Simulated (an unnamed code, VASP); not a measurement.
# Cross-check of H86C89O17 (amorphous poly(ether ketone) with methanol at 300 K) between VASP and the unnamed code

Aim: how closely do two programs agree when they are given the same cell, functional and k mesh? Of the first pair: The structure shown is the start of the unnamed-code relaxation below; VASP solves that cell, so the two are compared at the walk's first step.

Main program and level: unnamed code; plane waves, with VASP 6.6.1 beside it; PBE with D4.

## (1) The structure

The cell holds 192 atoms: 89 C, 17 O and 86 H. Cell: a = 12.353 Å, b = 12.333 Å, c = 12.435 Å, α = 88.0°, β = 89.4°, γ = 89.7°. As first built, before any earlier steps moved the atoms or strained the cell (in the runner's words): 3 poly(ether ketone) chains of 2 units, 5 methanol placed at random, at 1.14 g/cm^3; overlaps pushed apart, then 20 ps at 800 K with MMFF94 bonds, angles, torsions, charges and radii (Halgren, J. Comput. Chem. 17, 490 (1996)) in harmonic and 12-6 forms; charges of ions scaled by 0.8. Snapshot after 30 ps at 300 K and fixed volume.

## (2) the unnamed code: relaxation, PBE with D4

The unnamed code runs on its default PAW (the set named soft_2) files.

The two programs are compared at the cell with which this relaxation starts, whose forces are those of its first step.

Input file input.yaml:

```yaml
crystal:
  lattice:
    - [12.3532, 0.0285, 0.06305]
    - [0.0285, 12.33146, 0.21567]
    - [0.06305, 0.21567, 12.43299]
  atoms:
    - { symbol: C, position: [0.60372, 0.52041, 0.48948] }
    - { symbol: C, position: [0.678, 0.42761, 0.51215] }
    - { symbol: C, position: [0.65813, 0.35645, 0.59904] }
    - { symbol: C, position: [0.72736, 0.27154, 0.62367] }
    - { symbol: C, position: [0.81857, 0.25402, 0.56008] }
    - { symbol: C, position: [0.83749, 0.32369, 0.47166] }
    - { symbol: C, position: [0.76898, 0.40961, 0.44838] }
    - { symbol: C, position: [0.89237, 0.16026, 0.57605] }
    - { symbol: O, position: [0.93802, 0.12254, 0.49806] }
    - { symbol: C, position: [0.91229, 0.11236, 0.68474] }
    - { symbol: C, position: [0.89239, 0.16657, 0.77929] }
    - { symbol: C, position: [0.91331, 0.11755, 0.87812] }
    - { symbol: C, position: [0.95522, 0.01335, 0.88305] }
    - { symbol: C, position: [0.97964, 0.95895, 0.79033] }
    - { symbol: C, position: [0.95763, 0.00877, 0.69226] }
    - { symbol: O, position: [0.97924, 0.9641, 0.97988] }
    - { symbol: C, position: [0.89678, 0.94539, 0.05271] }
    - { symbol: C, position: [0.90295, 0.99162, 0.15193] }
    - { symbol: C, position: [0.83177, 0.95902, 0.23262] }
    - { symbol: C, position: [0.7553, 0.87945, 0.21501] }
    - { symbol: C, position: [0.74557, 0.83966, 0.11214] }
    - { symbol: C, position: [0.8153, 0.87273, 0.03074] }
    - { symbol: C, position: [0.69994, 0.82311, 0.30599] }
    - { symbol: O, position: [0.6746, 0.72732, 0.29928] }
    - { symbol: C, position: [0.68416, 0.87742, 0.40801] }
    - { symbol: C, position: [0.7006, 0.81796, 0.50333] }
    - { symbol: C, position: [0.6897, 0.86421, 0.6021] }
    - { symbol: C, position: [0.65749, 0.97212, 0.60598] }
    - { symbol: C, position: [0.63823, 0.03208, 0.51122] }
    - { symbol: C, position: [0.6531, 0.98565, 0.41347] }
[... 156 atom lines left out ...]
    - { symbol: C, position: [0.182, 0.05289, 0.11861] }
    - { symbol: O, position: [0.12649, 0.14939, 0.08879] }
    - { symbol: H, position: [0.19475, 0.00105, 0.05039] }
    - { symbol: H, position: [0.13278, 0.00829, 0.17799] }
    - { symbol: H, position: [0.26002, 0.06982, 0.15447] }
    - { symbol: H, position: [0.18219, 0.19471, 0.05516] }
kpoints:
  mp_grid: { grid: [1, 1, 1] }
hamiltonian:
  xc: pbe
  dispersion: d4
scf:
  occupations: { method: fixed }
output:
  forces: true
  eigenvalues: true
  stress: true
relax:
  f_tol: 0.05
  max_steps: 70
```

Command:

```bash
$ dft run input.yaml --threads 4 --pin off --max-ram 8192MiB --backend cpu --events-out ev --progress --plain --runs-dir out
```

Numbers of over 12 decimals in the logs are rounded to 6 here.

The program printed:

```text
Warning: output.stress: scf.convergence.dr2_threshold = 1e-7 eV (the SCF's general default) is looser than the 1.08e-8 eV advised for a printed stress (1e-10 eV for each atom of the cell: 192, of which 108 are counted). What an SCF threshold leaves in a stress goes as its square root, and in the free energy as the threshold itself, and one threshold admits the most on a small cell: [figures from the program's tests c [...]
Engine: dft, x86_64-unknown-linux-gnu
Pseudopotentials: kind: paw
Pseudopotential: C, paw, valence charge 4, recommended cutoff 420 eV (normal), C.paw
Pseudopotential: O, paw, valence charge 6, recommended cutoff 420 eV (normal), O.paw
Pseudopotential: H, paw, valence charge 1, recommended cutoff 420 eV (normal), H.paw
Functional definition: PBE
  parameter kappa = 0.804
  parameter beta = 0.066725
  exchange = pbe_x(kappa = kappa, mu = beta*pi^2/3)
  correlation = pbe_c(beta = beta)
Crystal: 192 atoms, lattice volume = 1893.322 Å³
Basis set: ecut = 420 eV, 37017 PW (Γ), exchange–correlation on 180×180×180 points (8 copies of the dense FFT grid, shifted against one another)
Bands: 464, of which v1, the nominal top of the filled ones, is band 272 counted from 1 (271 counted from 0)
Symmetry: 1 space group operations
Space group: P1 (ITA 1), of the structure as read, at distance tolerance 1.2e-4 Å
k-points: 1
Non-local potential: C, projectors of the file, l = 0: 2, l = 1: 2, l = 2: 1
Non-local potential: O, projectors of the file, l = 0: 2, l = 1: 2, l = 2: 1
Non-local potential: H, projectors of the file, l = 0: 2, l = 1: 1
PAW form: soft (Blöchl's): semilocal exchange-correlation on the pseudo side does not see the compensation charge
PAW one-centre angular grid: C, 110 points (default); XC on 64 Gauss nodes
PAW one-centre angular grid: O, 110 points (default); XC on 64 Gauss nodes
PAW one-centre angular grid: H, 110 points (default); XC on 64 Gauss nodes
Initial density: superposition of atomic densities (neutral atoms: chi_scale 0, normalization atom), corrected by the library's trained network
Initial wavefunctions: pseudopotential atomic-orbital guess
Functional: x = pbe(κ = 0.804, μ = 0.219515), c = pbe(β = 0.066725)
SCF iter   1: F=—  HF=-33348.317792 eV  |F-HF|=—  |Δ(HF+E_count)|=         —  Δρ=5.56e-3  dr2=7.85e-1  ethr=1.77e-3  ⟨swp⟩=5.0  Hψ=1626  notcnv=0  defer=189
preconditioner: auto → Resta (q_TF=auto, 2.216 Å⁻¹)  ε∞=2.6  [insulator: Δε(μ)=2.721 eV  Ē_g=15.654 eV  n_scr=354 (ndim 8)  ℏωp=19.7 eV  f_vac=0.177  ε∞_Penn≈2.6]
SCF iter   2: F=—  HF=-33348.145220 eV  |F-HF|=—  |Δ(HF+E_count)|=   1.73e-1  Δρ=2.45e-3  dr2=1.03e-1  ethr=1.44e-4  ⟨swp⟩=2.0  Hψ=707  notcnv=0  defer=190
SCF iter   3: F=—  HF=-33348.139996 eV  |F-HF|=—  |Δ(HF+E_count)|=   5.22e-3  Δρ=1.06e-3  dr2=2.61e-2  ethr=1.89e-5  ⟨swp⟩=3.0  Hψ=548  notcnv=0  defer=190
SCF iter   4: F=—  HF=-33348.142996 eV  |F-HF|=—  |Δ(HF+E_count)|=   3.00e-3  Δρ=5.78e-4  dr2=7.04e-3  ethr=4.79e-6  ⟨swp⟩=2.0  Hψ=552  notcnv=0  defer=190
SCF iter   5: F=—  HF=-33348.142208 eV  |F-HF|=—  |Δ(HF+E_count)|=   7.88e-4  Δρ=2.15e-4  dr2=9.03e-4  ethr=1.29e-6  ⟨swp⟩=2.0  Hψ=733  notcnv=0  defer=190
SCF iter   6: F=—  HF=-33348.142226 eV  |F-HF|=—  |Δ(HF+E_count)|=   1.76e-5  Δρ=9.55e-5  dr2=1.68e-4  ethr=1.66e-7  ⟨swp⟩=2.0  Hψ=543  notcnv=0  defer=190
SCF iter   7: F=-33348.142247 eV  HF=-33348.142247 eV  |F-HF|=3.91e-7  |Δ(HF+E_count)|=   2.14e-5  Δρ=2.84e-5  dr2=1.57e-5  ethr=1.15e-8  ⟨swp⟩=15.0  Hψ=3673  notcnv=0
SCF 1 converged in 7 iterations: F = -33348.142247 eV  dr2 = 1.57e-5
  greatest PAW one-centre occupation: 0.878 electrons in one spin orbital (limit 2), on the O atom at site 8 (counted from 0), in its partial waves of l = 0
relax step   1: F+E_penalty+E_count = -33348.14224655 eV  Δ(F+E_penalty+E_count) = +0.000e0 eV  max|allowed force component| = 9.611e-1 eV/Å  Δτ_max = 0.0000 Å  (7 SCF iters, dr2 threshold 6.25e-5 eV, accepted)
Initial density: handed on by an earlier stage of this run
Initial wavefunctions: those handed on with the density
[...]
- { symbol: C, position: [0.467387, 0.266912, 0.353474] }
    - { symbol: H, position: [0.339931, 0.908737, 0.707860] }
    - { symbol: H, position: [0.241360, 0.807836, 0.747169] }
    - { symbol: H, position: [0.214132, 0.946875, 0.764994] }
    - { symbol: H, position: [0.458670, 0.982641, 0.839869] }
    - { symbol: H, position: [0.525381, 0.986673, 0.027999] }
    - { symbol: H, position: [0.271350, 0.768451, 0.129037] }
    - { symbol: H, position: [0.204748, 0.765592, 0.941250] }
    - { symbol: H, position: [0.429761, 0.678746, 0.208767] }
    - { symbol: H, position: [0.377126, 0.555297, 0.362189] }
    - { symbol: H, position: [0.288390, 0.829682, 0.548648] }
    - { symbol: H, position: [0.345738, 0.954417, 0.396342] }
    - { symbol: H, position: [0.271032, 0.473019, 0.699731] }
    - { symbol: H, position: [0.359947, 0.463487, 0.876263] }
    - { symbol: H, position: [0.545352, 0.747079, 0.786558] }
    - { symbol: H, position: [0.464591, 0.751421, 0.606740] }
    - { symbol: H, position: [0.300554, 0.545759, 0.013820] }
    - { symbol: H, position: [0.255645, 0.413085, 0.160041] }
    - { symbol: H, position: [0.590442, 0.404209, 0.256054] }
    - { symbol: H, position: [0.635562, 0.530330, 0.107184] }
    - { symbol: H, position: [0.530043, 0.231459, 0.301927] }
    - { symbol: H, position: [0.425051, 0.201608, 0.398021] }
    - { symbol: H, position: [0.505417, 0.321382, 0.410077] }
    - { symbol: C, position: [0.030549, 0.904848, 0.409461] }
    - { symbol: C, position: [0.035659, 0.793192, 0.366510] }
    - { symbol: C, position: [0.992299, 0.704688, 0.425900] }
    - { symbol: C, position: [0.00535569, 0.599501, 0.391439] }
    - { symbol: C, position: [0.059288, 0.580572, 0.294011] }
    - { symbol: C, position: [0.096518, 0.669299, 0.230959] }
    - { symbol: C, position: [0.086199, 0.773867, 0.267639] }
    - { symbol: C, position: [0.079699, 0.470160, 0.255573] }
    - { symbol: O, position: [0.074121, 0.451182, 0.158017] }
    - { symbol: C, position: [0.114590, 0.383871, 0.332948] }
    - { symbol: C, position: [0.158933, 0.407975, 0.432841] }
    - { symbol: C, position: [0.200568, 0.326535, 0.500389] }
    - { symbol: C, position: [0.197277, 0.218904, 0.468792] }
    - { symbol: C, position: [0.154539, 0.193228, 0.369258] }
    - { symbol: C, position: [0.114741, 0.275117, 0.301946] }
    - { symbol: O, position: [0.239919, 0.134014, 0.529487] }
    - { symbol: C, position: [0.275822, 0.157393, 0.631408] }
    - { symbol: C, position: [0.201541, 0.178828, 0.713432] }
    - { symbol: C, position: [0.239859, 0.202501, 0.814313] }
    - { symbol: C, position: [0.351607, 0.206126, 0.834226] }
    - { symbol: C, position: [0.424128, 0.179771, 0.751483] }
    - { symbol: C, position: [0.386610, 0.155343, 0.650125] }
    - { symbol: C, position: [0.388076, 0.229847, 0.944707] }
    - { symbol: O, position: [0.321908, 0.233804, 0.019879] }
    - { symbol: C, position: [0.504229, 0.246120, 0.966903] }
    - { symbol: C, position: [0.573202, 0.308681, 0.899145] }
    - { symbol: C, position: [0.679094, 0.328046, 0.928093] }
    - { symbol: C, position: [0.719230, 0.283309, 0.025182] }
    - { symbol: C, position: [0.652337, 0.218010, 0.091974] }
    - { symbol: C, position: [0.545350, 0.201981, 0.063667] }
    - { symbol: O, position: [0.822979, 0.308020, 0.048209] }
    - { symbol: C, position: [0.857395, 0.288476, 0.157098] }
    - { symbol: H, position: [0.093699, 0.915714, 0.469950] }
    - { symbol: H, position: [0.952556, 0.921210, 0.448515] }
[...]
- { symbol: C, position: [0.056416, 0.670212, 0.705798] }
    - { symbol: O, position: [0.092386, 0.692508, 0.810477] }
[...]
- { symbol: C, position: [0.769035, 0.593573, 0.768571] }
    - { symbol: O, position: [0.751629, 0.698647, 0.809194] }
[...]
- { symbol: C, position: [0.839368, 0.583153, 0.107522] }
    - { symbol: O, position: [0.789019, 0.559557, 0.209267] }
[...]
- { symbol: C, position: [0.084069, 0.416833, 0.907240] }
    - { symbol: O, position: [0.047910, 0.517851, 0.947015] }
    - { symbol: H, position: [0.167849, 0.398010, 0.931428] }
    - { symbol: H, position: [0.081233, 0.422719, 0.819010] }
    - { symbol: H, position: [0.031470, 0.349603, 0.935569] }
    - { symbol: H, position: [0.050789, 0.511383, 0.026238] }
    - { symbol: C, position: [0.186305, 0.051588, 0.099570] }
    - { symbol: O, position: [0.124505, 0.148193, 0.080530] }
    - { symbol: H, position: [0.228788, 0.026321, 0.026388] }
    - { symbol: H, position: [0.130274, -0.013395, 0.124276] }
    - { symbol: H, position: [0.246568, 0.061659, 0.163251] }
    - { symbol: H, position: [0.179091, 0.201722, 0.057280] }
```

Elapsed: 5.3 min, on 4 threads of Intel Xeon Platinum 8275CL at 3.00GHz (Skylake/Cascade Lake), shared host; peak memory 2.8 GiB.

In the SCF lines HF is the Harris–Foulkes energy and dr2 the Hartree energy of the density residual, in eV; the loop may stop once dr2 is under the threshold and the program's other checks hold. Hψ counts applications of the Hamiltonian.

## (3) VASP: single point, PBE with D4, start cell, pair 1

The same cell, functional and mesh now go to VASP, with its own data sets.

Lines of VASP's logs that name or quote its potential files are left out.

Input file INCAR:

```
SYSTEM = H86C89O17
PREC = Accurate
ENCUT = 520
EDIFF = 1E-06
NELM = 120
ISMEAR = 0
SIGMA = 0.01
LREAL = Auto
ALGO = Normal
GGA = PE
IVDW = 13
NBANDS = 416
LORBIT = 11
LWAVE = .FALSE.
LCHARG = .FALSE.
ISIF = 2
LASPH = .TRUE.
GGA_COMPAT = .FALSE.
EFERMI = MIDGAP
NCORE = 4
```

Input file POSCAR:

```
H86C89O17
1.0
   12.3532000000      0.0285000000      0.0630500000
    0.0285000000     12.3314600000      0.2156700000
    0.0630500000      0.2156700000     12.4329900000
C O H
89 17 86
Direct
    0.6037226452      0.5204110286      0.4894798629
    0.6779961681      0.4276072875      0.5121479449
    0.6581267889      0.3564500010      0.5990376840
    0.7273612339      0.2715382764      0.6236695448
    0.8185690441      0.2540232642      0.5600828139
    0.8374863496      0.3236930588      0.4716633411
    0.7689793671      0.4096094437      0.4483776937
    0.8923689741      0.1602592011      0.5760539528
    0.9122919621      0.1123566964      0.6847385885
    0.8923937433      0.1665737244      0.7792903895
    0.9133086385      0.1175518920      0.8781205063
    0.9552215621      0.0133502489      0.8830533952
    0.9796360386      0.9589481476      0.7903261887
    0.9576306794      0.0087668735      0.6922575048
    0.8967824392      0.9453927882      0.0527117777
    0.9029530718      0.9916181659      0.1519269716
    0.8317684006      0.9590207558      0.2326170130
    0.7553005977      0.8794500325      0.2150092061
    0.7455719456      0.8396626639      0.1121372769
    0.8153020370      0.8727299512      0.0307386669
    0.6999359502      0.8231109165      0.3059882383
    0.6841602326      0.8774228781      0.4080136721
    0.7006000868      0.8179631095      0.5033316250
    0.6897004368      0.8642113885      0.6021021426
    0.6574885285      0.9721208270      0.6059836008
    0.6382275962      0.0320768874      0.5112239073
    0.6530971551      0.9856508498      0.4134682732
    0.6777918388      0.9715529918      0.7948072339
    0.2828132668      0.8848902770      0.7713208438
    0.3282491747      0.8772896885      0.8813566827
[... 156 atom lines left out ...]
    0.0263892254      0.3627191239      0.9305491701
    0.0573939975      0.5156703057      0.0333682158
    0.1947505852      0.0010527605      0.0503896429
    0.1327786728      0.0082900836      0.1779893961
    0.2600193224      0.0698193474      0.1544719205
    0.1821935169      0.1947061287      0.0551613432
```

Input file KPOINTS:

```
Automatic mesh
0
Gamma
1 1 1
0 0 0
```

The projector-augmented-wave data sets are C, O and H (PBE family, release 64).

Command:

```bash
$ mpirun -np 16 vasp_gam
```

The program printed:

```text
[banner, memory and clock lines left out]
running   16 mpi-ranks, on    1 nodes
[...]
LDA part: xc-table for (Slater+PW92), standard interpolation
 POSCAR, INCAR and KPOINTS ok, starting setup
[...]
entering main loop
       N       E                     dE             d eps       ncg     rms          rms(c)
DAV:   1     0.380026288892E+04    0.38003E+04   -0.29107E+05   840   0.123E+03
DAV:   2    -0.915730053959E+03   -0.47160E+04   -0.44526E+04  1024   0.295E+02
DAV:   3    -0.133011903330E+04   -0.41439E+03   -0.40960E+03  1048   0.884E+01
DAV:   4    -0.133953952643E+04   -0.94205E+01   -0.93852E+01  1056   0.149E+01
[...]
DAV:  17    -0.122787870031E+04    0.89522E-05   -0.12548E-05  1040   0.104E-02    0.670E-03
DAV:  18    -0.122787869850E+04    0.18107E-05   -0.10547E-05  1000   0.824E-03    0.531E-03
DAV:  19    -0.122787869832E+04    0.18309E-06   -0.54925E-06  1024   0.544E-03
   1 F= -.12410211E+04 E0= -.12410211E+04  d E =0.000000E+00
```

Parts of OUTCAR (step 3):

```text
  FREE ENERGIE OF THE ION-ELECTRON SYSTEM (eV)
  ---------------------------------------------------
  free  energy   TOTEN  =     -1241.0210622012 eV

  energy  without entropy=    -1241.0210622012  energy(sigma->0) =    -1241.02106220
```

The run ends at a pressure of 4.25 GPa, with forces up to 1.5 eV/Å.

## (4) Comparison

Known differences besides the potentials themselves: fixed occupations in the unnamed code, narrow Gaussian smearing in VASP; the cutoff is 420 eV in the unnamed code and 520 eV in VASP (PREC = Accurate, projectors in real space). Total energies have different zeros and are not compared.

Forces on 7 of the 192 atoms, those with the largest forces and the largest differences (eV/Å; atoms numbered as in POSCAR):

| atom | unnamed code x, y, z | VASP x, y, z |
| --- | --- | --- |
| C8 | -0.212, 0.214, 0.399 | -0.421, 0.402, 0.766 |
| O90 | 0.471, -0.415, -0.840 | 0.688, -0.604, -1.223 |
| O92 | -0.279, -0.961, -0.079 | -0.384, -1.403, -0.123 |
| O94 | 0.481, 0.871, 0.258 | 0.706, 1.277, 0.376 |
| O96 | 0.776, 0.540, 0.136 | 1.142, 0.775, 0.169 |
| O98 | -0.080, -0.203, -0.935 | -0.117, -0.285, -1.373 |
| O100 | -0.641, 0.024, 0.769 | -0.961, 0.029, 1.121 |

The forces differ by 72 meV/Å r.m.s., which is 26.8 % of the r.m.s. force of 0.270 eV/Å (both taken over all components).

## (5) the unnamed code: relaxation, PBE with D4

This run makes the geometry at which the two programs are then compared.

The structure compared here is the end of the unnamed-code relaxation.

This is the run of step 2 again, met here at its other cell.

## (6) VASP: single point, PBE with D4, relaxed atoms in a fixed cell, pair 2

The same cell, functional and mesh now go to VASP, with its own data sets.

Edit INCAR of step 3 so:

```diff
@@ -2,3 +2,3 @@
 PREC = Accurate
-ENCUT = 520
+ENCUT = 600
 EDIFF = 1E-06
```

Input file POSCAR:

```
H86C89O17
1.0
   12.3532000000      0.0285000000      0.0630500000
    0.0285000000     12.3314600000      0.2156700000
    0.0630500000      0.2156700000     12.4329900000
C O H
89 17 86
Direct
    0.5988200000      0.5271300000      0.4908200000
    0.6749000000      0.4341400000      0.5125400000
    0.6571300000      0.3628500000      0.6012700000
    0.7273700000      0.2769800000      0.6244900000
    0.8173100000      0.2585400000      0.5574800000
    0.8343300000      0.3285600000      0.4675800000
    0.7649700000      0.4156200000      0.4457900000
    0.8910300000      0.1630500000      0.5713300000
    0.9127300000      0.1140700000      0.6804400000
    0.8973700000      0.1698400000      0.7761400000
    0.9197600000      0.1199900000      0.8755000000
    0.9583700000      0.0133200000      0.8795600000
    0.9784000000      0.9572600000      0.7856200000
    0.9550400000      0.0080000000      0.6870600000
    0.8991600000      0.9453600000      0.0506100000
    0.9051800000      0.9936000000      0.1500700000
    0.8326500000      0.9621300000      0.2316000000
    0.7552700000      0.8817600000      0.2144500000
    0.7457100000      0.8401300000      0.1111300000
    0.8167800000      0.8719300000      0.0289500000
    0.6991100000      0.8255600000      0.3065000000
    0.6835500000      0.8805800000      0.4093700000
    0.6998700000      0.8204600000      0.5056700000
    0.6891800000      0.8672800000      0.6053800000
    0.6571300000      0.9764100000      0.6092000000
    0.6380500000      0.0370700000      0.5134500000
    0.6528800000      0.9900700000      0.4147800000
    0.6782100000      0.9761100000      0.7998400000
    0.2783400000      0.8847200000      0.7680800000
    0.3251700000      0.8767200000      0.8787400000
[... 156 atom lines left out ...]
    0.0314700000      0.3496000000      0.9355700000
    0.0507900000      0.5113800000      0.0262400000
    0.2287900000      0.0263200000      0.0263900000
    0.1302700000      0.9866000000      0.1242800000
    0.2465700000      0.0616600000      0.1632500000
    0.1790900000      0.2017200000      0.0572800000
```

KPOINTS is that of step 3.

Command:

```bash
$ mpirun -np 16 vasp_gam
```

The program printed:

```text
[... set-up lines as in an earlier step ...]
 entering main loop
       N       E                     dE             d eps       ncg     rms          rms(c)
DAV:   1     0.408119193978E+04    0.40812E+04   -0.31244E+05   832   0.138E+03
DAV:   2    -0.866779286457E+03   -0.49480E+04   -0.46458E+04  1032   0.306E+02
DAV:   3    -0.132248497391E+04   -0.45571E+03   -0.45024E+03  1032   0.931E+01
DAV:   4    -0.133333127577E+04   -0.10846E+02   -0.10801E+02  1048   0.159E+01
[...]
DAV:  17    -0.122903941118E+04    0.67025E-05   -0.12116E-05  1016   0.968E-03    0.638E-03
DAV:  18    -0.122903940988E+04    0.13059E-05   -0.92327E-06  1016   0.754E-03    0.517E-03
DAV:  19    -0.122903940969E+04    0.18772E-06   -0.46081E-06  1008   0.492E-03
   1 F= -.12421771E+04 E0= -.12421771E+04  d E =0.000000E+00
```

From OUTCAR (step 6):

```text
  FREE ENERGIE OF THE ION-ELECTRON SYSTEM (eV)
  ---------------------------------------------------
  free  energy   TOTEN  =     -1242.1770627824 eV

  energy  without entropy=    -1242.1770627824  energy(sigma->0) =    -1242.17706278
```

The run ends at a pressure of 0.29 GPa, with forces up to 0.44 eV/Å.

[end of part 1 of 2]

[Lines on the potential files, build, host, timing and source positions are cut from VASP's logs without a mark.]

[Logs are printed without paths, hosts, clocks, repeated set-up lines and the standing remarks that a program may print on its own settings, such as how far it seeks lower states.]

[Hosts, paths, dates, database ids (printed as entryN), source tags and the programs' standing remarks are cut or masked in the printed files.]

[VASP runs that did not converge can be left out without a line of their own.]

[The MMFF94 radii named for the starting cell were scaled by 0.96; in molecules described by MMFF94, hydrogen bound to N, O or S took a small fixed 12-6 site in their place.]
